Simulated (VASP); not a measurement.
# K3Na (Fm-3m) in VASP: further runs, part 2 of 2

VASP 6.6.1. Earlier steps stand in the parts before.

## 4. Single point, PBEsol

INCAR reads:

```
PREC = Accurate ; ENCUT = 520
EDIFF = 1E-7 ; ISMEAR = -1
SIGMA = 0.15 ; LREAL = F
LASPH = T ; NELM = 60
ALGO = Normal ; ISIF = 2
LWAVE = F ; LCHARG = T
GGA = PS ; LELF = T
LVHAR = T ; NBANDS = 25
```

KPOINTS reads:

```
regular mesh
0
Gamma
  4 4 4
```

POSCAR reads:

```
K3Na
1.0
    0.0000000000      5.0726896100      5.0726896100
    5.0726896100      0.0000000000      5.0726896100
    5.0726896100      5.0726896100      0.0000000000
K Na
3 1
Direct
    0.2500000000      0.2500000000      0.2500000000
    0.7500000000      0.7500000000      0.7500000000
    0.5000000000      0.5000000000      0.5000000000
    0.0000000000      0.0000000000      0.0000000000
```

Potentials or basis: VASP PAW PBE potentials, release 64 (K_sv, Na_pv).

Started as:

```
$ cat potpaw_PBE.64/K_sv/POTCAR potpaw_PBE.64/Na_pv/POTCAR > POTCAR
$ mpirun -np 1 vasp_std > vasp.out
```

OUTCAR:

```text
PREC = Accurate
   ENCUT = 520
   EDIFF = 1E-7
   ISMEAR = -1
   LREAL = F
   LASPH = T
   NELM = 60
   ISIF = 2
   GGA = PS

 ion  position               nearest neighbor table
   1  0.250  0.250  0.250-
   2  0.750  0.750  0.750-
   3  0.500  0.500  0.500-
   4  0.000  0.000  0.000-

  LATTYP: Found a face centered cubic cell.
 ALAT       =    10.1453792200

  Lattice vectors:

 A1 = (   0.0000000000,   5.0726896100,   5.0726896100)
 A2 = (   5.0726896100,   0.0000000000,   5.0726896100)
 A3 = (   5.0726896100,   5.0726896100,   0.0000000000)

Analysis of symmetry for initial positions (statically):
=====================================================================
 Subroutine PRICEL returns:
 Original cell was already a primitive cell.

 Routine SETGRP: Setting up the symmetry group for a
 face centered cubic supercell.

 Subroutine GETGRP returns: Found 48 space group operations
 (whereof 48 operations were pure point group operations)
 out of a pool of 48 trial point group operations.

The static configuration has the point symmetry O_h .

Analysis of symmetry for dynamics (positions and initial velocities):
=====================================================================
 Subroutine PRICEL returns:
 Original cell was already a primitive cell.

 Routine SETGRP: Setting up the symmetry group for a
 face centered cubic supercell.

 Subroutine GETGRP returns: Found 48 space group operations
 (whereof 48 operations were pure point group operations)
 out of a pool of 48 trial point group operations.

The dynamic configuration has the point symmetry O_h .

 Subroutine INISYM returns: Found 48 space group operations
 (whereof 48 operations are pure point group operations),
 and found     1 'primitive' translations

----------------------------------------------------------------------------------------

                                     Primitive cell

  volume of cell :     261.0627

  direct lattice vectors                    reciprocal lattice vectors
     0.000000000  5.072689610  5.072689610    -0.098567040  0.098567040  0.098567040
     5.072689610  0.000000000  5.072689610     0.098567040 -0.098567040  0.098567040
     5.072689610  5.072689610  0.000000000     0.098567040  0.098567040 -0.098567040

  length of vectors
     7.173866444  7.173866444  7.173866444     0.170723121  0.170723121  0.170723121

  position of ions in fractional coordinates (direct lattice)
     0.250000000  0.250000000  0.250000000
     0.750000000  0.750000000  0.750000000
     0.500000000  0.500000000  0.500000000
     0.000000000  0.000000000  0.000000000

  ion indices of the primitive-cell ions
   primitive index   ion index
                 1           1
                 2           2
                 3           3
                 4           4

----------------------------------------------------------------------------------------

 KPOINTS: regular mesh

Automatic generation of k-mesh.
 Grid dimensions read from file:
 generate k-points for:    4    4    4

 Generating k-lattice:

  Cartesian coordinates                     Fractional coordinates (reciprocal lattice)
    -0.024641760  0.024641760  0.024641760     0.250000000  0.000000000  0.000000000
     0.024641760 -0.024641760  0.024641760     0.000000000  0.250000000  0.000000000
     0.024641760  0.024641760 -0.024641760     0.000000000  0.000000000  0.250000000

  Length of vectors
     0.042680780  0.042680780  0.042680780

  Shift w.r.t. Gamma in fractional coordinates (k-lattice)
     0.000000000  0.000000000  0.000000000

 Subroutine IBZKPT returns following result:
 ===========================================

 Found      8 irreducible k-points:

 Following reciprocal coordinates:
            Coordinates               Weight
  0.000000  0.000000  0.000000      1.000000
  0.250000  0.000000  0.000000      8.000000
  0.500000  0.000000  0.000000      4.000000
  0.250000  0.250000  0.000000      6.000000
  0.500000  0.250000  0.000000     24.000000
 -0.250000  0.250000  0.000000     12.000000
  0.500000  0.500000  0.000000      3.000000
 -0.250000  0.500000  0.250000      6.000000
   k-points           NKPTS =      8   k-points in BZ     NKDIM =      8   number of bands    NBANDS=     25
   number of dos      NEDOS =    301   number of ions     NIONS =      4
   total plane-waves  NPLWV = 157464
   dimension x,y,z NGX =    54 NGY =   54 NGZ =   54
   dimension x,y,z NGXF=   108 NGYF=  108 NGZF=  108
   ions per type =               3   1
   NGX,Y,Z   is equivalent  to a cutoff of  12.51, 12.51, 12.51 a.u.
   NGXF,Y,Z  is equivalent  to a cutoff of  25.03, 25.03, 25.03 a.u.
 SYSTEM =  unknown system
   PREC   = accura    normal or accurate (medium, high low for compatibility)
   ISTART =      0    job   : 0-new  1-cont  2-samecut
   ICHARG =      2    charge: 1-file 2-atom 10-const
   ISPIN  =      1    spin polarized calculation?
   LNONCOLLINEAR =      F non collinear calculations
   LSORBIT =      F    spin-orbit coupling
   LASPH  =      T    aspherical Exc in radial PAW
   ENCUT  =  520.0 eV  38.22 Ry    6.18 a.u.  13.34 13.34 13.34*2*pi/ulx,y,z
   NELM   =     60;   NELMIN=  2; NELMDL= -5     # of ELM steps
   EDIFF  = 0.1E-06   stopping-criterion for ELM
   LREAL  =      F    real-space projection
   EDIFFG = 0.1E-05   stopping-criterion for IOM
   NSW    =      0    number of steps for IOM
   IBRION =     -1    ionic relax: 0-MD 1-quasi-New 2-CG
   NFREE  =      0    steps in history (QN), initial steepest desc. (CG)
   ISIF   =      2    stress and relaxation
   ISYM   =      2    0-nonsym 1-usesym 2-fastsym
   POTIM  = 0.5000    time-step for ionic-motion
   TEBEG  =    0.0;   TEEND  =   0.0 temperature during run
   PSTRESS=    0.0 pullay stress
   NELECT =      34.0000    total number of electrons
   NUPDOWN=      -1.0000    fix difference up-down
   EMIN   =  10.00;   EMAX   =-10.00  energy-range for DOS
   EFERMI =   0.00;   METHOD = LEGACY
   ISMEAR =    -1;   SIGMA  =   0.15  broadening in eV -4-tet -1-fermi 0-gaus
   EFERMI_NEDOS =   21; number of points for ismear=-14 and -15
   IALGO  =     38    algorithm
   IMIX   =      4    mixing-type and parameters
     AMIX     =   0.40;   BMIX     =  1.00
     AMIX_MAG =   1.60;   BMIX_MAG =  1.00
  volume/ion in A,a.u.               =      65.27       440.43
  Fermi-wavevector in a.u.,A,eV,Ry     =   0.829824  1.568141  9.369087  0.688608
  Thomas-Fermi vector in A             =   1.942437
   LORBIT       =      0    0 simple, 1 ext, 2 COOP (PROOUT), +10 PAW based schemes
   GGA     = PS    functional components
   LHFCALC =     F    Hartree Fock is set to
   AEXX    =    0.0000 exact exchange contribution
   IVDW    =     0    specifies the selected vdW correction
   LEPSILON=     F    determine dielectric tensor
   LRPA    =     F    only Hartree local field effects (RPA)
 non-spin polarized calculation
  energy-cutoff  :      520.00
  volume of cell :      261.06
 maximum number of plane-waves:      7060
 NGX is ok and might be reduce to    54
   NGX = 27   NGY = 27   NGZ = 27

 number of electron      34.0000003 magnetization

 Free energy of the ion-electron system (eV)
  ---------------------------------------------------
  ext. energy  EPLUGINS =         0.00000000
  ---------------------------------------------------
  free energy    TOTEN  =        -4.82486320 eV

  energy without entropy =       -4.61143599  energy(sigma->0) =       -4.71814959

 E-fermi :  -0.1802     XC(G=0):  -5.7988

 val. band max:       -0.2897226792   @ k =  -0.2500   0.2500   0.0000
 cond. band min:      -0.1019737356   @ k =  -0.2500   0.2500   0.0000
 fundamental gap:      0.1877489436
 Fermi energy:        -0.1802377617

 k-point     1 :       0.0000    0.0000    0.0000
  band No.  band energies     occupation
      1     -32.1854      2.00000
      2     -32.0676      2.00000
      3     -32.0665      2.00000
      4     -25.2176      2.00000
      5     -25.2176      2.00000
      6     -25.2176      2.00000
[... 17 lines left out ...]
     24       1.8430      0.00000
     25       2.4427      0.00000
[... 173 lines left out ...]
      3     -32.0672      2.00000
      4     -25.2176      2.00000
      5     -25.2176      2.00000
      6     -25.2176      2.00000
[... 17 lines left out ...]
     24       3.3006      0.00000
     25       3.4858      0.00000

------------------------ aborting loop because EDIFF is reached ----------------------------------------

  FORCE on cell =-STRESS in cart. coord.  units (eV):
  Direction    XX          YY          ZZ          XY          YZ          ZX
  --------------------------------------------------------------------------------------
  -------------------------------------------------------------------------------------
  Total       -0.3978061     -0.3978061     -0.3978061     -0.0000000     -0.0000000     -0.0000000
  in kB       -2.4413900     -2.4413900     -2.4413900     -0.0000000     -0.0000000     -0.0000000
  external PRESSURE =      -2.4413900 kB  Pullay stress =       0.0000000 kB

 VOLUME and BASIS-vectors are now :
 -----------------------------------------------------------------------------
  energy-cutoff  :      520.00
  volume of cell :      261.06
      direct lattice vectors                 reciprocal lattice vectors
     0.000000000  5.072689610  5.072689610    -0.098567040  0.098567040  0.098567040
     5.072689610  0.000000000  5.072689610     0.098567040 -0.098567040  0.098567040
     5.072689610  5.072689610  0.000000000     0.098567040  0.098567040 -0.098567040

 POSITION                                       TOTAL-FORCE (eV/Angst)
 -----------------------------------------------------------------------------------
      2.53634      2.53634      2.53634         0.000000     -0.000000      0.000000
      7.60903      7.60903      7.60903        -0.000000      0.000000     -0.000000
      5.07269      5.07269      5.07269         0.000000     -0.000000      0.000000
      0.00000      0.00000      0.00000         0.000000     -0.000000      0.000000
 -----------------------------------------------------------------------------------
    total drift:                                0.000000      0.000000      0.000000

  FREE ENERGIE OF THE ION-ELECTRON SYSTEM (eV)
  ---------------------------------------------------
  free  energy   TOTEN  =        -4.8248631962 eV

  energy  without entropy=       -4.6114359913  energy(sigma->0) =       -4.71814959
```

OSZICAR:

```text
N       E                     dE             d eps       ncg     rms          rms(c)
DAV:   1     0.244930770949E+03    0.24493E+03   -0.14709E+04   448   0.110E+03
DAV:   2     0.151110810760E+02   -0.22982E+03   -0.22434E+03   410   0.326E+02
DAV:   3    -0.369694446207E+01   -0.18808E+02   -0.18498E+02   615   0.777E+01
DAV:   4    -0.478545243033E+01   -0.10885E+01   -0.10796E+01   600   0.154E+01
DAV:   5    -0.483947227244E+01   -0.54020E-01   -0.54004E-01   638   0.254E+00    0.358E+00
DAV:   6    -0.482908679226E+01    0.10385E-01   -0.21939E-02   575   0.995E-01    0.234E+00
DAV:   7    -0.482455063400E+01    0.45362E-02   -0.33299E-02   582   0.951E-01    0.214E-01
DAV:   8    -0.482482764483E+01   -0.27701E-03   -0.59415E-03   598   0.504E-01    0.754E-02
DAV:   9    -0.482485699804E+01   -0.29353E-04   -0.16660E-04   608   0.697E-02    0.298E-02
DAV:  10    -0.482486313572E+01   -0.61377E-05   -0.27134E-05   533   0.333E-02    0.532E-03
DAV:  11    -0.482486381328E+01   -0.67756E-06   -0.27761E-06   560   0.130E-02    0.314E-03
DAV:  12    -0.482486303807E+01    0.77522E-06   -0.17726E-07   431   0.242E-03    0.683E-04
DAV:  13    -0.482486317941E+01   -0.14134E-06   -0.26225E-08   320   0.155E-03    0.114E-04
DAV:  14    -0.482486319615E+01   -0.16741E-07   -0.40685E-09   298   0.394E-04
   1 F= -.48248632E+01 E0= -.47181496E+01  d E =-.213427E+00
```

stdout:

```text
POSCAR found type information on POSCAR K Na
 POSCAR found :  2 types and       4 ions
 scaLAPACK will be used
 -----------------------------------------------------------------------------
|                                                                             |
|                                                                             |
|     You enforced a specific xc type in the INCAR file but a different       |
|     I HOPE YOU KNOW WHAT YOU ARE DOING!                                     |
|                                                                             |
 -----------------------------------------------------------------------------

 LDA part: xc-table for (Slater+PW92), standard interpolation
 POSCAR, INCAR and KPOINTS ok, starting setup
 FFT: planning ... GRIDC
 FFT: planning ... GRID_SOFT
 FFT: planning ... GRID
 WAVECAR not read
 entering main loop
```

It took 76 s on 1 thread of Intel Xeon 6975P-C, shared host; peak memory 0.39 GiB.

What came out:

| Quantity | Value |
| --- | --- |
| Free energy | -4.8249 eV |
| Pressure | -0.2 GPa |
| Band gap on the k mesh | none (metal or under the smearing width) |

Caveat: the PAW data sets were made with another functional, which shifts forces and pressure a little.

## 5. Single point, PBEsol

INCAR reads:

```
ALGO = Normal
EDIFF = 1E-6
ENCUT = 520
GGA = PS
ISIF = 2
ISMEAR = -1
LASPH = T
LCHARG = F
LREAL = F
LWAVE = F
NBANDS = 25
NELM = 60
PREC = Accurate
SIGMA = 0.15
```

KPOINTS reads:

```
k-points
0
Gamma
  5 5 5
```

POSCAR is that of step 4.

Potentials or basis: VASP PAW PBE potentials, release 64 (K_sv, Na_pv).

Started as:

```
$ cat potpaw_PBE.64/K_sv/POTCAR potpaw_PBE.64/Na_pv/POTCAR > POTCAR
$ mpirun -np 1 vasp_std > vasp.out
```

OUTCAR:

```text
EDIFF = 1E-6
   ENCUT = 520
   GGA = PS
   ISIF = 2
   ISMEAR = -1
   LASPH = T
   LREAL = F
   NELM = 60
   PREC = Accurate

 ion  position               nearest neighbor table
   1  0.250  0.250  0.250-
   2  0.750  0.750  0.750-
   3  0.500  0.500  0.500-
   4  0.000  0.000  0.000-

  LATTYP: Found a face centered cubic cell.
 ALAT       =    10.1453792200

  Lattice vectors:

 A1 = (   0.0000000000,   5.0726896100,   5.0726896100)
 A2 = (   5.0726896100,   0.0000000000,   5.0726896100)
 A3 = (   5.0726896100,   5.0726896100,   0.0000000000)

Analysis of symmetry for initial positions (statically):
=====================================================================
 Subroutine PRICEL returns:
 Original cell was already a primitive cell.

 Routine SETGRP: Setting up the symmetry group for a
[... 151 lines left out ...]
  ext. energy  EPLUGINS =         0.00000000
  ---------------------------------------------------
  free energy    TOTEN  =        -4.82212059 eV

  energy without entropy =       -4.60619862  energy(sigma->0) =       -4.71415960

 E-fermi :  -0.1664     XC(G=0):  -5.7985

 val. band max:       -0.2466601590   @ k =  -0.4000   0.4000   0.2000
 cond. band min:      -0.0050006246   @ k =  -0.2000   0.2000   0.0000
 fundamental gap:      0.2416595344
 Fermi energy:        -0.1664492071

 k-point     1 :       0.0000    0.0000    0.0000
  band No.  band energies     occupation
      1     -32.1981      2.00000
      2     -32.0672      2.00000
      3     -32.0661      2.00000
      4     -25.1999      2.00000
      5     -25.1999      2.00000
      6     -25.1999      2.00000
[... 269 lines left out ...]
     24       3.1400      0.00000
     25       3.2429      0.00000

------------------------ aborting loop because EDIFF is reached ----------------------------------------

  FORCE on cell =-STRESS in cart. coord.  units (eV):
  Direction    XX          YY          ZZ          XY          YZ          ZX
  --------------------------------------------------------------------------------------
  -------------------------------------------------------------------------------------
  Total       -0.4062693     -0.4062693     -0.4062693     -0.0000000      0.0000000     -0.0000000
  in kB       -2.4933301     -2.4933301     -2.4933301     -0.0000000      0.0000000     -0.0000000
  external PRESSURE =      -2.4933301 kB  Pullay stress =       0.0000000 kB

 VOLUME and BASIS-vectors are now :
 -----------------------------------------------------------------------------
  energy-cutoff  :      520.00
  volume of cell :      261.06
      direct lattice vectors                 reciprocal lattice vectors
     0.000000000  5.072689610  5.072689610    -0.098567040  0.098567040  0.098567040
     5.072689610  0.000000000  5.072689610     0.098567040 -0.098567040  0.098567040
     5.072689610  5.072689610  0.000000000     0.098567040  0.098567040 -0.098567040

 POSITION                                       TOTAL-FORCE (eV/Angst)
 -----------------------------------------------------------------------------------
      2.53634      2.53634      2.53634        -0.000000     -0.000000     -0.000000
      7.60903      7.60903      7.60903         0.000000      0.000000      0.000000
      5.07269      5.07269      5.07269        -0.000000      0.000000     -0.000000
      0.00000      0.00000      0.00000        -0.000000      0.000000     -0.000000
 -----------------------------------------------------------------------------------
    total drift:                                0.000000      0.000000      0.000000

  FREE ENERGIE OF THE ION-ELECTRON SYSTEM (eV)
  ---------------------------------------------------
  free  energy   TOTEN  =        -4.8221205884 eV

  energy  without entropy=       -4.6061986172  energy(sigma->0) =       -4.71415960
```

OSZICAR:

```text
N       E                     dE             d eps       ncg     rms          rms(c)
DAV:   1     0.244926140245E+03    0.24493E+03   -0.15137E+04   564   0.111E+03
DAV:   2     0.154216010177E+02   -0.22950E+03   -0.22370E+03   527   0.321E+02
DAV:   3    -0.372383245553E+01   -0.19145E+02   -0.18692E+02   806   0.764E+01
DAV:   4    -0.477973087587E+01   -0.10559E+01   -0.10483E+01   727   0.156E+01
DAV:   5    -0.483775026848E+01   -0.58019E-01   -0.58007E-01   808   0.258E+00    0.354E+00
DAV:   6    -0.482678073491E+01    0.10970E-01   -0.22643E-02   686   0.946E-01    0.232E+00
DAV:   7    -0.482178624071E+01    0.49945E-02   -0.34975E-02   719   0.960E-01    0.220E-01
DAV:   8    -0.482208291427E+01   -0.29667E-03   -0.64610E-03   695   0.519E-01    0.813E-02
DAV:   9    -0.482211180789E+01   -0.28894E-04   -0.20739E-04   752   0.783E-02    0.332E-02
DAV:  10    -0.482212050859E+01   -0.87007E-05   -0.28593E-05   638   0.319E-02    0.540E-03
DAV:  11    -0.482212058836E+01   -0.79775E-07   -0.30748E-06   720   0.119E-02
   1 F= -.48221206E+01 E0= -.47141596E+01  d E =-.215922E+00
```

stdout:

```text
POSCAR found type information on POSCAR K Na
 POSCAR found :  2 types and       4 ions
 scaLAPACK will be used
 -----------------------------------------------------------------------------
|                                                                             |
|                                                                             |
|     You enforced a specific xc type in the INCAR file but a different       |
|     I HOPE YOU KNOW WHAT YOU ARE DOING!                                     |
|                                                                             |
 -----------------------------------------------------------------------------

 LDA part: xc-table for (Slater+PW92), standard interpolation
 POSCAR, INCAR and KPOINTS ok, starting setup
 FFT: planning ... GRIDC
 FFT: planning ... GRID_SOFT
 FFT: planning ... GRID
 WAVECAR not read
 entering main loop
```

Run time: 73 s. Hardware: 1 thread of Intel Xeon 6975P-C, shared host; peak memory 0.41 GiB.

Results:

```yaml
Free_energy: -4.8221 eV
Pressure: -0.2 GPa
Band_gap_on_the_k_mesh: none (metal or under the smearing width)
```

Levels at points of the mesh, in eV from the Fermi level:
```
           k point  band 14  band 15  band 16  band 17  band 18  band 19  band 20  band 21
(0.00, 0.00, 0.00)   -15.43   -15.43    -2.30     1.42     1.42     1.42     1.91     1.91
```

Caveat: the PAW data sets were made with another functional, which shifts forces and pressure a little.

## 6. Overview

| k mesh | mesh quality | gap on the mesh (eV) | pressure (GPa) |
| --- | --- | --- | --- |
| 2 × 2 × 2 | coarse | none | -0.4 |
| 3 × 3 × 3 | not flagged | none | -0.3 |
| 4 × 4 × 4 | not flagged | none | -0.2 |
| 5 × 5 × 5 | not flagged | none | -0.2 |

Alike in all rows: task single point; level PBEsol; potentials or basis VASP PAW PBE potentials, release 64 (K_sv, Na_pv); no spin polarisation; cell as given; cutoff (eV) 520; smearing fermi-dirac 0.15 eV.

Caveats: some runs use coarse meshes; the PAW data sets were made with another functional, which shifts forces and pressure a little.

Absolute energies hang on the potentials; compare differences alone.
